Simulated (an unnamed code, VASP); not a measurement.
# Cross-check of BaO (Fm-3m) between VASP and the unnamed code, part 2 of 2

One calculation is typed for both programs; each brings its own data sets. How far apart do they land? The cell is taken from a series of runs on this material, whose earlier steps may have relaxed, scaled, displaced or heated it; both programs get it as it stands.

VASP 6.6.1 and the unnamed code.

So far. Step 2 (unnamed code: single point, HSE06): The run ends at a pressure of 1.77 GPa.

### 3. VASP: single point, HSE06

Level of this step: HSE06; plane waves and PAW (Ba_sv, O) (VASP).

The same cell, functional, mesh and smearing now go to VASP, with its own data sets.

Lines of VASP's logs that name or quote its potential files are left out.

The run reads the wave functions of an earlier VASP run, which isn't shown here.

Contents of INCAR:

```
SYSTEM = BaO
PREC = Accurate
ENCUT = 520
EDIFF = 1E-06
NELM = 100
ISMEAR = -1
SIGMA = 0.01
LREAL = .FALSE.
ALGO = Normal
LHFCALC = .TRUE.
AEXX = 0.25
GGA = PE
HFSCREEN = 0.208
LASPH = .TRUE.
NBANDS = 14
PRECFOCK = Fast
LORBIT = 11
LWAVE = .FALSE.
LCHARG = .FALSE.
KPAR = 8
ISIF = 2
```

Contents of POSCAR:

```
BaO
1.0
    0.0000000000      2.7450539572      2.7450539572
    2.7450539572      0.0000000000      2.7450539572
    2.7450539572      2.7450539572      0.0000000000
Ba O
1 1
Direct
    0.0000000000      0.0000000000      0.0000000000
    0.5000000000      0.5000000000      0.5000000000
```

Contents of KPOINTS:

```
Automatic mesh
0
Gamma
6 6 6
0 0 0
```

PAW data sets: Ba_sv and O (PBE family, release 64).

Started as:

```sh
mpirun -np 8 vasp_std
```

Numbers of over 12 decimals in the logs are rounded to 6 here.

The log of the run:

```text
[banner, memory and clock lines left out]
running    8 mpi-ranks, on    1 nodes
 distrk:  each k-point on    1 cores,    8 groups
 distr:  one band on    1 cores,    1 groups

 POSCAR found type information on POSCAR BaO
 POSCAR found :  2 types and       2 ions
|                                                                             |
|           W    W    AA    RRRRR   N    N  II  N    N   GGGG   !!!           |
|           W    W   A  A   R    R  NN   N  II  NN   N  G    G  !!!           |
|           W    W  A    A  R    R  N N  N  II  N N  N  G       !!!           |
|           W WW W  AAAAAA  RRRRR   N  N N  II  N  N N  G  GGG   !            |
|           WW  WW  A    A  R   R   N   NN  II  N   NN  G    G                |
|           W    W  A    A  R    R  N    N  II  N    N   GGGG   !!!           |
|                                                                             |
|     For optimal performance we recommend to set                             |
|       NCORE = 2 up to number-of-cores-per-socket                            |
|     NCORE specifies how many cores store one orbital (NPAR=cpu/NCORE).      |
|     This setting can greatly improve the performance of VASP for DFT.       |
|     The default, NCORE=1 might be grossly inefficient on modern             |
|     multi-core architectures or massively parallel machines. Do your        |
|     Unfortunately you need to use the default for GW and RPA                |
|     calculations (for HF NCORE is supported but not extensively tested      |
|     yet).                                                                   |
|                                                                             |

 LDA part: xc-table for (Slater+PW92), standard interpolation
 found WAVECAR, reading the header
 POSCAR, INCAR and KPOINTS ok, starting setup
 FFT: planning ... GRIDC
 FFT: planning ... GRID_SOFT
 FFT: planning ... GRID
 reading WAVECAR
 the WAVECAR file was read successfully
 initial charge from wavefunction
 entering main loop
       N       E                     dE             d eps       ncg     rms          rms(c)
DAV:   1    -0.138513118781E+02   -0.13851E+02   -0.22049E-01   454   0.512E+00    0.551E-01
DAV:   2    -0.138430544420E+02    0.82574E-02   -0.34299E-02   526   0.159E+00    0.429E-01
DAV:   3    -0.138431716719E+02   -0.11723E-03   -0.28921E-03   496   0.454E-01    0.319E-01
DAV:   4    -0.138423259845E+02    0.84569E-03   -0.11850E-03   514   0.278E-01    0.129E-01
DAV:   5    -0.138422215401E+02    0.10444E-03   -0.27594E-04   460   0.133E-01    0.652E-02
DAV:   6    -0.138421608374E+02    0.60703E-04   -0.24030E-05   520   0.535E-02    0.432E-02
DAV:   7    -0.138421512905E+02    0.95469E-05   -0.11778E-05   478   0.322E-02    0.274E-02
DAV:   8    -0.138421484234E+02    0.28671E-05   -0.48897E-06   550   0.201E-02    0.142E-02
DAV:   9    -0.138421481271E+02    0.29632E-06   -0.12684E-06   338   0.106E-02
   1 F= -.13842148E+02 E0= -.13842148E+02  d E =-.153602E-14
```

From OUTCAR (step 3):

```text
ion  position               nearest neighbor table
   1  0.000  0.000  0.000-   2 2.75   2 2.75   2 2.75   2 2.75   2 2.75   2 2.75
   2  0.500  0.500  0.500-   1 2.75   1 2.75   1 2.75   1 2.75   1 2.75   1 2.75

  LATTYP: Found a face centered cubic cell.
 ALAT       =     5.4901079144

 Subroutine GETGRP returns: Found 48 space group operations
 (whereof 48 operations were pure point group operations)

The static configuration has the point symmetry O_h .

 Found     16 irreducible k-points:

   k-points           NKPTS =     16   k-points in BZ     NKDIM =    216   number of bands    NBANDS=     14

   dimension x,y,z NGX =    30 NGY =   30 NGZ =   30
   dimension x,y,z NGXF=    60 NGYF=   60 NGZF=   60

   ENCUT  =  520.0 eV  38.22 Ry    6.18 a.u.   7.22  7.22  7.22*2*pi/ulx,y,z

   NELECT =      16.0000    total number of electrons

 k-points in reciprocal lattice and weights: Automatic mesh
   0.00000000  0.00000000  0.00000000       0.005
   0.16666667  0.00000000  0.00000000       0.037
   0.33333333  0.00000000  0.00000000       0.037
   0.50000000  0.00000000  0.00000000       0.019
   0.16666667  0.16666667  0.00000000       0.028
   0.33333333  0.16666667  0.00000000       0.111
   0.50000000  0.16666667  0.00000000       0.111
  -0.33333333  0.16666667  0.00000000       0.111
  -0.16666667  0.16666667  0.00000000       0.056
[...]
-0.33333333  0.33333333  0.16666667       0.111
  -0.33333333  0.50000000  0.16666667       0.056

  exchange ACFDT corr.  =         0.00000000  see jH, gK, PRB 81, 115126

 average (electrostatic) potential at core
       1 -32.1574       2 -64.3012

 E-fermi :   1.4143

 k-point     1 :       0.0000    0.0000    0.0000
  band No.  band energies     occupation
    ...
      4      -9.6574      2.00000
      5      -9.6574      2.00000
      6       0.6426      2.00000
      7       0.6426      2.00000
      8       0.6426      2.00000
      9       6.1122      0.00000
     10       7.2050      0.00000
     11       7.2050      0.00000
     12       7.2050      0.00000
     13       9.6142      0.00000
    ...

 k-point     2 :       0.1667    0.0000    0.0000
  band No.  band energies     occupation
    ...
      4      -9.6878      2.00000
      5      -9.6878      2.00000
      6       0.0997      2.00000
      7       0.2805      2.00000
      8       0.2805      2.00000
      9       6.9129      0.00000
     10       7.3451      0.00000
     11       7.7539      0.00000
     12       7.7539      0.00000
     13      10.3768      0.00000
    ...

 k-point     3 :       0.3333    0.0000    0.0000
  band No.  band energies     occupation
    ...
      4      -9.7462      2.00000
      5      -9.7462      2.00000
      6      -0.7372      2.00000
      7      -0.3401      2.00000
      8      -0.3401      2.00000
      9       7.1480      0.00000
     10       9.0920      0.00000
     11       9.0920      0.00000
     12       9.6329      0.00000
     13      12.0899      0.00000
    ...

  Total        0.9242145      0.9242145      0.9242145      0.0000000      0.0000000     -0.0000000
  in kB       35.7932135     35.7932135     35.7932135      0.0000000      0.0000000     -0.0000000
  external PRESSURE =      35.7932135 kB  Pullay stress =       0.0000000 kB

  energy-cutoff  :      520.00
  volume of cell :       41.37
      direct lattice vectors                 reciprocal lattice vectors
     0.000000000  2.745053957  2.745053957    -0.182145782  0.182145782  0.182145782
     2.745053957  0.000000000  2.745053957     0.182145782 -0.182145782  0.182145782
     2.745053957  2.745053957  0.000000000     0.182145782  0.182145782 -0.182145782

 POSITION                                       TOTAL-FORCE (eV/Angst)
 -----------------------------------------------------------------------------------
      0.00000      0.00000      0.00000        -0.000000     -0.000000     -0.000000
      2.74505      2.74505      2.74505         0.000000      0.000000      0.000000
 -----------------------------------------------------------------------------------
    total drift:                               -0.000000     -0.000000     -0.000000

  FREE ENERGIE OF THE ION-ELECTRON SYSTEM (eV)
  ---------------------------------------------------
  free  energy   TOTEN  =       -13.8421481271 eV

  energy  without entropy=      -13.8421481271  energy(sigma->0) =      -13.84214813

 total charge
# of ion       s       p       d       tot
------------------------------------------
    1        2.015   5.637   0.315   7.967
    2        1.562   3.424   0.000   4.985
--------------------------------------------------
tot          3.577   9.061   0.315  12.952

[... 3 further parts left out ...]
```

The run ends at a pressure of 3.58 GPa.

### 4. Differences

Known differences besides the potentials themselves: exact exchange at q = 0 is treated differently, which shows on coarse meshes; VASP keeps PBE cores, the unnamed code makes them for the functional; the cutoff is 420 eV in the unnamed code and 520 eV in VASP; VASP takes a coarser grid for exact exchange (PRECFOCK = Fast). Total energies have different zeros and are not compared.

The two programs side by side:

```
              quantity  unnamed  VASP  difference
        pressure (GPa)    1.77   3.58       -1.81
gap on the k mesh (eV)   3.221  3.148      +0.073
```

A gap on the mesh is an upper bound, since the band edges may lie between its points.

### 5. Summary of results

| Item | Value |
| --- | --- |
| difference in pressure (single point, HSE06) | -1.8 GPa |
| difference in gap on the k mesh (single point, HSE06) | 0.073 eV |

What this shows: The difference in pressure is -1.8 GPa (single point, HSE06), beyond the 1 GPa picked in this series as the mark of a large difference. What causes the difference of the single point, HSE06 pair stays open here. How closely two codes agree says nothing of how well the functional describes the real material.

[Lines on the potential files, build, host, timing and source positions are cut from VASP's logs without a mark.]

[Logs are printed without paths, hosts, clocks, repeated set-up lines and the standing remarks that a program may print on its own settings, such as how far it seeks lower states.]

[Hosts, paths, dates, database ids (printed as entryN), source tags and the programs' standing remarks are cut or masked in the printed files.]

[VASP runs that did not converge can be left out without a line of their own.]
